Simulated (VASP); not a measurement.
# La12Sb4O11 (a cell with a defect) in VASP: further runs, part 2 of 2

VASP 6.6.1. The steps go on from the part before.

### Step 3. Single point, r2SCAN

The input, POSCAR:

```
La12Sb4O11
1.0
    0.0000000000     -8.2470808700      0.0000000000
   -6.9476323700     -2.0617702200      0.0027968600
   -1.0170352400     -2.0617702200    -10.8609003700
La Sb O
12 4 11
Direct
    0.1856580907      0.2940429518      0.9414301806
    0.3134063922      0.7201564568      0.0567017610
    0.1858430301      0.8544171600      0.3969092376
    0.3087924963      0.1483289197      0.6010442627
    0.4087345074      0.6129573219      0.7081139771
    0.0798613338      0.3979391187      0.3020065435
    0.6892290309      0.3042688132      0.9457048355
    0.7886632408      0.7339145914      0.0379703931
    0.6850769148      0.8419985627      0.4044319350
    0.8066330310      0.1685816029      0.5897396423
    0.9135369582      0.6190885731      0.7005865301
    0.5872232299      0.3833305649      0.2951895343
    0.4337275745      0.0627026000      0.1874924086
    0.0580603473      0.9431419892      0.8113860302
    0.9406674941      0.0525268614      0.1740605149
    0.5543351928      0.9550212185      0.8184983526
    0.3850542774      0.4772000925     -0.0796066909
    0.2798131681      0.5682004260      0.2981905797
    0.2154874749      0.4431885129      0.6887864985
    0.4108477045      0.8145713628      0.5160161728
    0.0860180225      0.1790318565      0.4829975001
    0.8982779689      0.4785696323      0.9074839246
    0.6022777208      0.5348905695      0.0912121445
    0.7782558814      0.5156148536      0.3635179376
    0.7125561527      0.4485024637      0.6939137771
    0.9105707113      0.8272217342      0.5116858119
    0.5776637019      0.1772661872      0.4867262021
```

The input, INCAR.step1:

```
PREC = Accurate
ENCUT = 520
ISMEAR = 0
SIGMA = 0.01
LREAL = Auto
LASPH = True
NELM = 100
NBANDS = 128
GGA = PE
ALGO = Normal
EDIFF = 1E-4
LWAVE = True
LCHARG = False
```

The input, INCAR.step2:

```
PREC = Accurate
ENCUT = 520
EDIFF = 1E-7
ISMEAR = 0
SIGMA = 0.01
LREAL = Auto
LASPH = True
NELM = 100
ALGO = Normal
ISIF = 2
LWAVE = False
LCHARG = False
METAGGA = R2SCAN
LMIXTAU = True
NBANDS = 128
ISTART = 1
```

The input, KPOINTS:

```
regular mesh
0
Gamma
  1 1 1
```

Potentials or basis: VASP PAW PBE potentials, release 64 (La, Sb, O).

Launch:

```bash
$ cat potpaw_PBE.64/La/POTCAR potpaw_PBE.64/Sb/POTCAR potpaw_PBE.64/O/POTCAR > POTCAR
$ cp INCAR.step1 INCAR
$ mpirun -np 1 vasp_gam > vasp.out
$ cp INCAR.step2 INCAR
$ mpirun -np 1 vasp_gam > vasp.out
```

OUTCAR:

```text
PREC = Accurate
   ENCUT = 520
   EDIFF = 1E-7
   ISMEAR = 0
   LREAL = Auto
   LASPH = True
   NELM = 100
   ISIF = 2
   METAGGA = R2SCAN
   ISTART = 1

 ion  position               nearest neighbor table
   1  0.186  0.294  0.941-  17 2.35  22 2.44  16 3.51  15 3.55  14 3.57  13 3.65
   2  0.313  0.720  0.057-  17 2.36  23 2.45  18 2.75  15 3.48  13 3.49  16 3.54  14 3.66
   3  0.186  0.854  0.397-  18 2.35  20 2.40  26 2.43  21 2.52  13 3.30  15 3.39
   4  0.309  0.148  0.601-  19 2.34  27 2.39  21 2.39  20 2.58  14 3.30  16 3.34
   5  0.409  0.613  0.708-  19 2.33  20 2.41  17 2.42  25 2.44  14 3.32  16 3.49
   6  0.080  0.398  0.302-  18 2.32  21 2.38  24 2.39  13 3.39  15 3.58
   7  0.689  0.304  0.946-  23 2.36  22 2.36  17 2.51  15 3.54  16 3.58  14 3.63  13 3.66
   8  0.789  0.734  0.038-  23 2.34  22 2.38  16 3.34  14 3.51  13 3.51  15 3.54
   9  0.685  0.842  0.404-  24 2.35  26 2.36  20 2.42  27 2.57  13 3.40  15 3.47
  10  0.807  0.169  0.590-  25 2.34  27 2.36  21 2.40  26 2.59  14 3.44  16 3.46
  11  0.914  0.619  0.701-  25 2.35  22 2.37  26 2.41  19 2.44  14 3.38  16 3.43
  12  0.587  0.383  0.295-  24 2.34  23 2.37  27 2.42  18 2.50  13 3.38  15 3.39
  13  0.434  0.063  0.187-   3 3.30  12 3.38   6 3.39   9 3.40   2 3.49   8 3.51   1 3.65   7 3.66
[... 7 lines left out ...]
  17  0.385  0.477  0.920-   1 2.35   2 2.36   5 2.42   7 2.51
  18  0.280  0.568  0.298-   6 2.32   3 2.35  12 2.50   2 2.75
  19  0.215  0.443  0.689-   5 2.33   4 2.34  11 2.44
[... 356 lines left out ...]
 [bands above 121 left out]

------------------------ aborting loop because EDIFF is reached ----------------------------------------

  FORCE on cell =-STRESS in cart. coord.  units (eV):
  Direction    XX          YY          ZZ          XY          YZ          ZX
  --------------------------------------------------------------------------------------
  -------------------------------------------------------------------------------------
  Total       -1.7651881      4.3386022     -2.0020141      0.4215829      0.3974861     -0.0978196
  in kB       -4.5444601     11.1696902     -5.1541662      1.0853611      1.0233242     -0.2518355
  external PRESSURE =       0.4903546 kB  Pullay stress =       0.0000000 kB

 VOLUME and BASIS-vectors are now :
 -----------------------------------------------------------------------------
  energy-cutoff  :      520.00
  volume of cell :      622.33
      direct lattice vectors                 reciprocal lattice vectors
     0.000000000 -8.247080870  0.000000000     0.035991391 -0.121255025  0.019648048
    -6.947632370 -2.061770220  0.002796860    -0.143928500  0.000000000  0.013477737
    -1.017035240 -2.061770220-10.860900370    -0.000037064  0.000000000 -0.092069927

 POSITION                                       TOTAL-FORCE (eV/Angst)
 -----------------------------------------------------------------------------------
     -3.00037     -4.07840    -10.22396        -0.032352     -0.016339     -0.012651
     -5.06105     -4.18639     -0.61382         0.040767     -0.001814      0.034678
     -6.33985     -4.11261     -4.30840        -0.043676      0.023319     -0.028449
     -1.64182     -4.09167     -6.52747         0.024578      0.014725     -0.009557
     -4.97878     -6.09461     -7.68904         0.028160      0.002165      0.003755
     -3.07189     -2.10175     -3.27895        -0.012749      0.038756     -0.057319
[... 19 lines left out ...]
     -6.26764    -10.27007     -5.55506         0.012224      0.011193     -0.000402
     -1.72660     -6.13304     -5.28579        -0.016398      0.005610      0.001166
 -----------------------------------------------------------------------------------
    total drift:                               -0.018035      0.002364     -0.006589

  FREE ENERGIE OF THE ION-ELECTRON SYSTEM (eV)
  ---------------------------------------------------
  free  energy   TOTEN  =      -604.4146973992 eV

  energy  without entropy=     -604.4146973992  energy(sigma->0) =     -604.41469740
```

OUTCAR.step1:

```text
PREC = Accurate
   ENCUT = 520
   ISMEAR = 0
   LREAL = Auto
   LASPH = True
   NELM = 100
[... 410 lines left out ...]
     -4.97878     -6.09461     -7.68904        -0.005966      0.015800      0.029660
     -3.07189     -2.10175     -3.27895        -0.015339      0.033253     -0.064327
[... 19 lines left out ...]
     -6.26764    -10.27007     -5.55506         0.001487      0.018105     -0.015074
     -1.72660     -6.13304     -5.28579        -0.021796      0.002557     -0.004688
 -----------------------------------------------------------------------------------
    total drift:                               -0.013495     -0.004280      0.000893

  FREE ENERGIE OF THE ION-ELECTRON SYSTEM (eV)
  ---------------------------------------------------
  free  energy   TOTEN  =      -201.5363916053 eV

  energy  without entropy=     -201.5363916053  energy(sigma->0) =     -201.53639161
```

OSZICAR.step1:

```text
N       E                     dE             d eps       ncg     rms          rms(c)
DAV:   1     0.405611763684E+04    0.40561E+04   -0.83026E+04   264   0.278E+03
DAV:   2     0.183136471876E+04   -0.22248E+04   -0.21213E+04   304   0.599E+02
DAV:   3     0.517031087700E+03   -0.13143E+04   -0.12924E+04   392   0.360E+02
DAV:   4    -0.836331313808E+02   -0.60066E+03   -0.58852E+03   456   0.243E+02
DAV:   5    -0.214907901750E+03   -0.13127E+03   -0.13068E+03   504   0.142E+02    0.284E+01
DAV:   6    -0.198392002764E+03    0.16516E+02   -0.20657E+02   496   0.587E+01    0.124E+01
DAV:   7    -0.201113579825E+03   -0.27216E+01   -0.31954E+01   504   0.289E+01    0.733E+00
DAV:   8    -0.201455377274E+03   -0.34180E+00   -0.85964E+00   512   0.136E+01    0.293E+00
DAV:   9    -0.201445144546E+03    0.10233E-01   -0.25005E+00   496   0.688E+00    0.113E+00
DAV:  10    -0.201512249125E+03   -0.67105E-01   -0.61277E-01   504   0.385E+00    0.743E-01
DAV:  11    -0.201528896305E+03   -0.16647E-01   -0.17277E-01   504   0.191E+00    0.536E-01
DAV:  12    -0.201535900182E+03   -0.70039E-02   -0.73170E-02   472   0.149E+00    0.276E-01
DAV:  13    -0.201535406446E+03    0.49374E-03   -0.23825E-02   472   0.725E-01    0.922E-02
DAV:  14    -0.201536537907E+03   -0.11315E-02   -0.11930E-02   424   0.480E-01    0.148E-01
DAV:  15    -0.201536368782E+03    0.16912E-03   -0.30680E-03   392   0.251E-01    0.973E-02
DAV:  16    -0.201536382458E+03   -0.13676E-04   -0.18116E-03   376   0.205E-01    0.420E-02
DAV:  17    -0.201536391605E+03   -0.91477E-05   -0.27049E-04   248   0.106E-01
   1 F= -.20153639E+03 E0= -.20153639E+03  d E =-.391602E-38
```

Run time: 23 min. Hardware: 1 thread of Intel Xeon Platinum 8259CL at 2.50GHz (Skylake/Cascade Lake), shared host; peak memory 0.75 GiB.

What came out:

* Free energy: -604.4147 eV
* Pressure: 0.0 GPa
* Largest force: 0.109 eV/Å

Forces in eV/Å, atoms in the order of the input:
```
La  -0.032 -0.016 -0.013
La   0.041 -0.002  0.035
La  -0.044  0.023 -0.028
La   0.025  0.015 -0.010
La   0.028  0.002  0.004
La  -0.013  0.039 -0.057
La  -0.060  0.001  0.015
La   0.033  0.012  0.027
La  -0.046 -0.021  0.017
La   0.064  0.012 -0.009
La   0.033 -0.011 -0.009
La  -0.023 -0.005 -0.007
Sb  -0.029  0.024  0.037
Sb   0.033 -0.013 -0.032
Sb  -0.020 -0.001 -0.006
Sb   0.002  0.003  0.015
O    0.021 -0.057  0.076
O   -0.006  0.007  0.001
O   -0.009 -0.005  0.024
O    0.005 -0.010  0.029
O    0.005  0.000 -0.012
O   -0.018 -0.026  0.008
O   -0.014  0.007 -0.011
O   -0.039  0.018 -0.010
O    0.068 -0.012 -0.085
O    0.012  0.011  0.000
O   -0.016  0.006  0.001
```

Caveat: the k points lie up to 0.91 Å⁻¹ apart; the PAW data sets were made with another functional, which shifts forces and pressure a little; spin-orbit coupling is left out, which moves the levels of the heavy elements.

### Step 4. Single point, r2SCAN

The input, POSCAR:

```
La12Sb4O11
1.0
    0.0000000000     -8.2470808700      0.0000000000
   -6.9476323700     -2.0617702200      0.0027968600
   -1.0170352400     -2.0617702200    -10.8609003700
La Sb O
12 4 11
Direct
    0.1893947500      0.2973513647      0.9441216935
    0.3171877455      0.7206237689      0.0499077853
    0.1854624490      0.8593868109      0.3961518325
    0.3107646208      0.1436206555      0.6050699724
    0.4163983340      0.6055535393      0.7023804094
    0.0730172368      0.4052987783      0.3046532471
    0.6898595840      0.2986176042      0.9465794586
    0.7913007853      0.7185540480      0.0540734815
    0.6854058947      0.8638890961      0.3949510658
    0.8109346009      0.1429496203      0.6054682932
    0.9156433485      0.6077975668      0.7043904892
    0.5800003742      0.3956943097      0.2953982260
    0.4301033052      0.0755316116      0.1764699229
    0.0653595669      0.9310816199      0.8173583039
    0.9406555940      0.0643108869      0.1801379077
    0.5599346746      0.9404361652      0.8172157893
    0.3931585832      0.4745993801     -0.0869852019
    0.2766336000      0.5668409039      0.3078750620
    0.2188883580      0.4395770994      0.6876673371
    0.4176277270      0.8157648002      0.5106421559
    0.0832649785      0.1824630191      0.4862545593
    0.9004854255      0.4747821652      0.9125003970
    0.5960335972      0.5273806647      0.0906841953
    0.7754106508      0.5755077450      0.3001978200
    0.7192401984      0.4299395647      0.7001654763
    0.9129149020      0.8147637437      0.5106283633
    0.5828978274      0.1880664145      0.4888264154
```

The input, INCAR.step1:

```
PREC = Accurate ; ENCUT = 520
ISMEAR = 0 ; SIGMA = 0.01
LREAL = Auto ; LASPH = True
NELM = 100 ; NBANDS = 128
GGA = PE ; ALGO = Normal
EDIFF = 1E-4 ; LWAVE = True
LCHARG = False
```

The input, INCAR.step2:

```
PREC = Accurate ; ENCUT = 520
EDIFF = 1E-6 ; ISMEAR = 0
SIGMA = 0.01 ; LREAL = Auto
LASPH = True ; NELM = 100
ALGO = Normal ; ISIF = 2
LWAVE = False ; LCHARG = False
METAGGA = R2SCAN ; LMIXTAU = True
NBANDS = 128 ; ISTART = 1
```

The input, KPOINTS:

```
Automatic mesh
0
Gamma
  1 1 1
```

Launch:

```bash
$ cat potpaw_PBE.64/La/POTCAR potpaw_PBE.64/Sb/POTCAR potpaw_PBE.64/O/POTCAR > POTCAR
$ cp INCAR.step1 INCAR
$ mpirun -np 1 vasp_gam > vasp.out
$ cp INCAR.step2 INCAR
$ mpirun -np 1 vasp_gam > vasp.out
```

Wall time 27 min (1 thread of Intel Xeon Platinum 8259CL at 2.50GHz (Skylake/Cascade Lake), shared host); peak memory 0.76 GiB.

Results (log left out):

```
Free energy   : -604.4965 eV
Pressure      : -0.1 GPa
Largest force : 0.039 eV/Å
```

Forces on the atoms (eV/Å):
```
La  -0.031 -0.001  0.005
La   0.028 -0.011  0.004
La   0.006 -0.003 -0.010
La  -0.013  0.000  0.009
La   0.015  0.003 -0.012
La  -0.006 -0.004 -0.006
La  -0.038  0.004 -0.006
La   0.024  0.015 -0.002
La   0.009 -0.001 -0.010
La  -0.007  0.006  0.007
La   0.015 -0.001 -0.007
La  -0.021 -0.001  0.014
Sb   0.000  0.004  0.004
Sb   0.002 -0.002  0.000
Sb   0.003 -0.004 -0.003
Sb   0.002  0.000  0.002
O   -0.003 -0.002  0.010
O    0.000  0.005 -0.013
O    0.003 -0.001  0.011
O    0.000  0.002 -0.002
O   -0.005 -0.003  0.001
O    0.001  0.004  0.008
O    0.006 -0.004 -0.007
O   -0.003  0.002 -0.006
O    0.007 -0.006  0.009
O    0.000  0.002 -0.004
O    0.006 -0.005  0.005
```

Stress tensor (GPa, compression positive):
```
 0.04  0.01 -0.17
 0.01  1.02  0.08
-0.17  0.08 -1.22
```

Levels at points of the mesh, in eV from the Fermi level:
```tsv
k point	band 106	band 107	band 108	band 109	band 110	band 111	band 112	band 113
(0.00, 0.00, 0.00)	-1.46	-0.64	-0.56	-0.11	0.88	0.92	0.97	1.08
```

Caveat: the k points lie up to 0.91 Å⁻¹ apart; the PAW data sets were made with another functional, which shifts forces and pressure a little; spin-orbit coupling is left out, which moves the levels of the heavy elements.

### Step 5. Summary

| cell | pressure (GPa) | largest force (eV/Å) |
| --- | --- | --- |
| as given, atomic positions A | 0.4 | 1.27 |
| as given, atomic positions B | 0.0 | 0.11 |
| as given, atomic positions C | -0.1 | 0.04 |

Alike in all rows: task single point; level r2SCAN; potentials or basis VASP PAW PBE potentials, release 64 (La, Sb, O); no spin polarisation; k mesh 1 × 1 × 1; cutoff (eV) 520; smearing gaussian 0.01 eV.

Caveats: all runs use coarse meshes; the PAW data sets were made with another functional, which shifts forces and pressure a little; spin-orbit coupling is left out, which moves the levels of the heavy elements.

Absolute energies hang on the potentials; compare differences alone.
